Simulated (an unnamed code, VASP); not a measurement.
# NaCl: VASP beside the unnamed code, part 2 of 2

One calculation is typed for both programs; each brings its own data sets and cutoff. How far apart do they land? The cell is taken from a series of VASP runs on this material, whose earlier steps may have relaxed, scaled or displaced it; both programs get it as it stands.

VASP 6.6.1 and the unnamed code.

So far. Step 3 (VASP: single point, PBEsol): The run ends at a pressure of -1.40 GPa. Step 5 (VASP: single point, PBEsol, spin-orbit coupling): The run ends at a pressure of -1.40 GPa.

## (6) the unnamed code: single point, PBEsol, spin-orbit coupling

Level of this step: the unnamed code beside VASP: Kohn-Sham DFT, plane waves, PBEsol, spin-orbit coupling (unnamed code).

The same cell, functional, mesh and smearing now go to the unnamed code, which takes its cutoff from its data sets.

The cell is taken from a series of VASP runs on this material, whose earlier steps may have relaxed, scaled or displaced it; both programs get it as it stands.

File input.yaml:

```yaml
crystal:
  lattice:
    - [3.50219, 0.0, 0.0]
    - [0.0, 3.50219, 0.0]
    - [0.0, 0.0, 3.50219]
  atoms:
    - { symbol: Na, position: [0.0, 0.0, 0.0] }
    - { symbol: Cl, position: [0.5, 0.5, 0.5] }
hamiltonian:
  xc: pbesol
  pseudopotentials: { kind: paw_fr }
magnetization:
  noncollinear: true
  spin_orbit: true
kpoints:
  mp_grid: { grid: [8, 8, 8] }
scf:
  occupations: { method: gaussian, width: 0.02 }
  n_extra_bands: 8
output:
  forces: true
  stress: true
  eigenvalues: true
```

Command:

```
> dft run input.yaml --threads 2 --pin off --max-ram 4608MiB --backend cpu --events-out ev --progress --plain --runs-dir out
```

Numbers of over 12 decimals in the logs are rounded to 6 here.

What it wrote:

```text
[...]
non-collinear run that drives no moment, with spin-orbit: no starting moment large enough to seed its density (crystal.atoms[].spin), no starting occupations that ask for one, no magnetisation constraint and no magnetic field, so the semilocal B_xc is pinned to zero
Crystal: 2 atoms, lattice volume = 42.956 Å³
[...]
k-point 0: bands = [... 12 lower, 1.8279, 1.8279, 1.8279, 1.8279, 6.1255, 6.1255, 10.6326, 10.6326, ... 4 higher]
  k-point 1: bands = [... 12 lower, 1.7829, 1.7829, 1.8615, 1.8615, 6.5793, 6.5793, 10.8022, 10.8022, ... 4 higher]
  k-point 2: bands = [... 12 lower, 1.8605, 1.8605, 1.9449, 1.9449, 7.4838, 7.4838, 11.2960, 11.2960, ... 4 higher]
  k-point 34: bands = [... 12 lower, 0.4414, 0.4414, 0.4414, 0.4414, 9.2117, 9.2117, 9.2242, 9.2242, ... 4 higher]
[key lines of the parts left out:]
SCF converged after 7 iterations
Magnetization: |M| = 0.0000 μB,  M = (+0.0000, +0.0000, +0.0000) μB
Free energy (F): -2540.039788 eV
Fermi energy:    4.206215 eV
P = ⅓ Tr σ = -1.2238 GPa (-12.238 kbar)
```

The job ended after 4.2 s (2 threads of Arm Neoverse N1, shared host; peak memory 0.35 GiB).

The run ends at a pressure of -1.22 GPa.

## (7) Side by side

What differs besides the data sets and the points named for the pairs above, as far as they apply: spin-orbit coupling enters by fully relativistic files in the unnamed code and inside the spheres in VASP; the data sets hold 16 valence electrons in the unnamed code (fully relativistic PAW (standard-fr) files) and 14 in VASP. Total energies have different zeros and are not compared.

The two programs side by side:

```tsv
quantity	unnamed code	VASP	difference
pressure (GPa)	-1.22	-1.40	+0.18
gap on the k mesh (eV)	3.839	3.833	+0.005
```

A gap on the mesh is an upper bound, since the band edges may lie between its points.

## (8) the unnamed code: band structure, PBEsol

The same path points are solved in both programs, so levels can be compared one by one. The cell compared in this pair holds 42.31 Å³, against 42.96 Å³ for the pair before.

The cell is taken from a series of VASP runs on this material, whose earlier steps may have relaxed, scaled or displaced it; both programs get it as it stands.

File input.yaml:

```yaml
crystal:
  lattice:
    - [3.48467905, 0.0, 0.0]
    - [0.0, 3.48467905, 0.0]
    - [0.0, 0.0, 3.48467905]
  atoms:
    - { symbol: Na, position: [0.0, 0.0, 0.0] }
    - { symbol: Cl, position: [0.5, 0.5, 0.5] }
hamiltonian:
  xc: pbesol
  pseudopotentials: { kind: paw }
kpoints:
  mp_grid: { grid: [8, 8, 8] }
  band_path:
    path:
      - [0.0, 0.0, 0.0]
      - [0.0, 0.1, 0.0]
      - [0.0, 0.2, 0.0]
      - [0.0, 0.3, 0.0]
      - [0.0, 0.43333, 0.0]
      - [0.0, 0.5, 0.0]
      - [0.1, 0.5, 0.0]
      - [0.2, 0.5, 0.0]
      - [0.33333, 0.5, 0.0]
      - [0.43333, 0.5, 0.0]
      - [0.5, 0.5, 0.0]
      - [0.36667, 0.36667, 0.0]
      - [0.26667, 0.26667, 0.0]
      - [0.16667, 0.16667, 0.0]
      - [0.06667, 0.06667, 0.0]
      - [0.03333, 0.03333, 0.03333]
      - [0.13333, 0.13333, 0.13333]
      - [0.23333, 0.23333, 0.23333]
      - [0.33333, 0.33333, 0.33333]
      - [0.46667, 0.46667, 0.46667]
      - [0.46667, 0.5, 0.46667]
      - [0.36667, 0.5, 0.36667]
      - [0.23333, 0.5, 0.23333]
      - [0.13333, 0.5, 0.13333]
      - [0.03333, 0.5, 0.03333]
      - [0.5, 0.5, 0.03333]
      - [0.5, 0.5, 0.16667]
      - [0.5, 0.5, 0.26667]
      - [0.5, 0.5, 0.36667]
      - [0.5, 0.5, 0.5]
    npoints: 1
scf:
  occupations: { method: gaussian, width: 0.02 }
  n_extra_bands: 7
output:
  forces: true
  stress: true
  eigenvalues: true
```

What it wrote:

```text
[...]
Crystal: 2 atoms, lattice volume = 42.314 Å³
Basis set: ecut = 420 eV, 799 PW (Γ), exchange–correlation on 48×48×48 points (8 copies of the dense FFT grid, shifted against one another)
Bands: 15, of which v1, the nominal top of the filled ones, is band 8 counted from 1 (7 counted from 0)
Symmetry: 48 space group operations
[...]
k-points: 35 of 512
[...]
k-point 0: bands = [... 4 lower, -11.0019, 1.9069, 1.9069, 1.9069, 6.3069, 10.7486, 10.7486, 17.9621, ... 3 higher]
  k-point 1: bands = [... 4 lower, -10.9502, 1.3907, 1.9410, 1.9410, 6.7654, 10.9195, 11.1027, 16.5811, ... 3 higher]
  k-point 2: bands = [... 4 lower, -10.8206, 0.4204, 2.0256, 2.0256, 7.6735, 11.4172, 11.6610, 15.2742, ... 3 higher]
  k-point 34: bands = [... 4 lower, -10.0560, 0.4942, 0.4942, 0.4942, 9.3515, 9.3515, 9.3515, 14.2205, ... 3 higher]
[key lines of the parts left out:]
SCF converged after 7 iterations
Free energy (F): -2540.013468 eV
Fermi energy:    4.363262 eV
P = ⅓ Tr σ = -0.8691 GPa (-8.691 kbar)
```

Run time: 1.9 s. Hardware: 2 threads; peak memory 0.26 GiB.

## (9) VASP: band structure, PBEsol

The same cell, functional, mesh and smearing now go to VASP, with its own data sets and cutoff.

File INCAR:

```
SYSTEM = NaCl
PREC = Accurate
ENCUT = 400
EDIFF = 1E-06
NELM = 100
ISMEAR = 0
SIGMA = 0.02
LREAL = .FALSE.
ALGO = Normal
GGA = PS
NBANDS = 19
LORBIT = 11
LWAVE = .FALSE.
LCHARG = .FALSE.
KPAR = 4
ISIF = 2
```

File POSCAR:

```
NaCl
1.0
    3.4846790500      0.0000000000      0.0000000000
    0.0000000000      3.4846790500      0.0000000000
    0.0000000000      0.0000000000      3.4846790500
Na Cl
1 1
Direct
    0.0000000000      0.0000000000      0.0000000000
    0.5000000000      0.5000000000      0.5000000000
```

File KPOINTS:

```
Automatic mesh
0
Gamma
8 8 8
0 0 0
```

File KPOINTS_OPT:

```
Line mode
16
Line-mode
Reciprocal
  0.00000000   0.00000000   0.00000000 GAMMA
  0.00000000   0.50000000   0.00000000 X

  0.00000000   0.50000000   0.00000000 X
  0.50000000   0.50000000   0.00000000 M

  0.50000000   0.50000000   0.00000000 M
  0.00000000   0.00000000   0.00000000 GAMMA

  0.00000000   0.00000000   0.00000000 GAMMA
  0.50000000   0.50000000   0.50000000 R

  0.50000000   0.50000000   0.50000000 R
  0.00000000   0.50000000   0.00000000 X

  0.50000000   0.50000000   0.00000000 M
  0.50000000   0.50000000   0.50000000 R
```

Potentials, in the order of the species: Na_pv and Cl (PBE family, release 64).

Command:

```
> mpirun -np 4 vasp_std
```

What it wrote:

```text
[... set-up lines as in an earlier step ...]
 entering main loop
       N       E                     dE             d eps       ncg     rms          rms(c)
DAV:   1     0.965887397908E+02    0.96589E+02   -0.55001E+03  1382   0.616E+02
DAV:   2    -0.303931800520E+00   -0.96893E+02   -0.88257E+02  1537   0.210E+02
DAV:   3    -0.686103286831E+01   -0.65571E+01   -0.65072E+01  1658   0.530E+01
DAV:   4    -0.693756803891E+01   -0.76535E-01   -0.76485E-01  1638   0.582E+00
[...]
DAV:   9    -0.672697554928E+01    0.29153E-03   -0.46009E-04  1601   0.114E-01    0.202E-01
DAV:  10    -0.672699044256E+01   -0.14893E-04   -0.13587E-04  1642   0.532E-02    0.168E-02
DAV:  11    -0.672698989336E+01    0.54920E-06   -0.40200E-06  1550   0.121E-02
   1 F= -.67269899E+01 E0= -.67269899E+01  d E =-.826531E-56
 Start KPOINTS_OPT (optional k-point list driver)
k-point batch [1-35\96]
       N       E                     dE             ncg
DAV:   1    -0.189462804376E+04   -0.12715E+05     1350
DAV:   2    -0.527246448550E+04   -0.33778E+04     1480
DAV:   3    -0.552091001395E+04   -0.24845E+03     1602
DAV:   4    -0.552406663690E+04   -0.31566E+01     1626
DAV:   5    -0.552410804276E+04   -0.41406E-01     1590
DAV:   6    -0.552410899352E+04   -0.95077E-03     1661
DAV:   7    -0.552410902054E+04   -0.27020E-04     1601
DAV:   8    -0.552410902125E+04   -0.70961E-06     1322
[...]
k-point batch [71-96\96]
       N       E                     dE             ncg
DAV:   1     0.328717767117E+04   -0.13852E+05     1007
DAV:   2     0.772136605093E+03   -0.25150E+04     1173
DAV:   3     0.602016201866E+03   -0.17012E+03     1236
DAV:   4     0.599998544675E+03   -0.20177E+01     1295
DAV:   5     0.599973209200E+03   -0.25335E-01     1212
DAV:   6     0.599972658490E+03   -0.55071E-03     1269
DAV:   7     0.599972643385E+03   -0.15105E-04     1198
DAV:   8     0.599972643000E+03   -0.38490E-06     1068
```

OUTCAR, selected parts (step 9):

```text
  Total       -0.2778682     -0.2778682     -0.2778682     -0.0000000     -0.0000000      0.0000000
  in kB      -10.5211000    -10.5211000    -10.5211000     -0.0000000     -0.0000000      0.0000000
  external PRESSURE =     -10.5211000 kB  Pullay stress =       0.0000000 kB

 POSITION                                       TOTAL-FORCE (eV/Angst)
 -----------------------------------------------------------------------------------
      0.00000      0.00000      0.00000         0.000000      0.000000      0.000000
      1.74234      1.74234      1.74234         0.000000      0.000000      0.000000
 -----------------------------------------------------------------------------------
    total drift:                               -0.000000     -0.000000     -0.000000

  FREE ENERGIE OF THE ION-ELECTRON SYSTEM (eV)
  ---------------------------------------------------
  free  energy   TOTEN  =        -6.7269898934 eV

  energy  without entropy=       -6.7269898934  energy(sigma->0) =       -6.72698989

[... 3 further parts left out ...]
[key lines of the parts left out:]
E-fermi :   0.6952
```

The run ends at a pressure of -1.05 GPa.

## (10) Side by side

The two programs side by side:

```tsv
quantity	unnamed code	VASP	difference
pressure (GPa)	-0.87	-1.05	+0.18
gap over the path points (eV)	3.887	3.882	+0.005
```

Levels at points of the path, from each program's valence-band top (eV; 3 filled, then empty):

```tsv
k (reciprocal lattice)	unnamed code	VASP
0.000 0.000 0.000	-0.51 -0.51 -0.51 3.89 8.33 8.33	-0.51 -0.51 -0.51 3.88 8.39 8.39
0.000 0.100 0.000	-0.86 -0.49 -0.49 4.20 8.44 8.56	-0.86 -0.49 -0.49 4.19 8.50 8.63
0.000 0.200 0.000	-1.61 -0.43 -0.43 4.87 8.76 9.07	-1.61 -0.43 -0.43 4.87 8.83 9.12
0.000 0.300 0.000	-2.35 -0.36 -0.36 5.64 9.27 9.28	-2.36 -0.36 -0.36 5.64 9.29 9.36
0.000 0.433 0.000	-2.98 -0.28 -0.28 6.58 8.76 10.07	-2.99 -0.28 -0.28 6.59 8.76 10.18
0.000 0.500 0.000	-3.06 -0.27 -0.27 6.78 8.59 10.24	-3.07 -0.27 -0.27 6.79 8.59 10.37
0.100 0.500 0.000	-3.01 -0.53 -0.24 7.07 8.25 10.46	-3.01 -0.53 -0.24 7.08 8.25 10.59
0.200 0.500 0.000	-2.85 -1.12 -0.18 7.35 7.74 10.72	-2.85 -1.12 -0.18 7.36 7.75 10.75
0.333 0.500 0.000	-2.56 -1.92 -0.07 6.09 8.77 10.82	-2.56 -1.92 -0.07 6.11 8.80 10.82
0.433 0.500 0.000	-2.40 -2.29 -0.01 5.52 9.47 10.94	-2.40 -2.29 -0.01 5.54 9.53 10.94
```

Among the levels compared at these points, filled levels agree within 5 meV and empty ones within 131 meV.

## (11) What came out

| Quantity | Value |
| --- | --- |
| difference in gap on the k mesh (single point, PBEsol) | 0.0053 eV |
| difference in gap on the k mesh (single point, PBEsol, spin-orbit coupling) | 0.0053 eV |
| difference in gap over the path points (band structure, PBEsol) | 0.0052 eV |

**Reading.** The difference in gap on the k mesh is 0.0053 eV (single point, PBEsol), within the 0.08 eV picked in this series as the mark of a large difference. 2 further runs of this series are not shown here. Such differences can come from data sets, numerical settings and the points named under the comparisons, not from the functional's error against experiment.

[Lines on the potential files, build, host, timing and source positions are cut from VASP's logs without a mark.]

[Logs are printed without paths, hosts, clocks, repeated set-up lines and the standing remarks that a program may print on its own settings, such as how far it seeks lower states.]

[Hosts, paths, dates, database ids (printed as entryN), source tags and the programs' standing remarks are cut or masked in the printed files.]
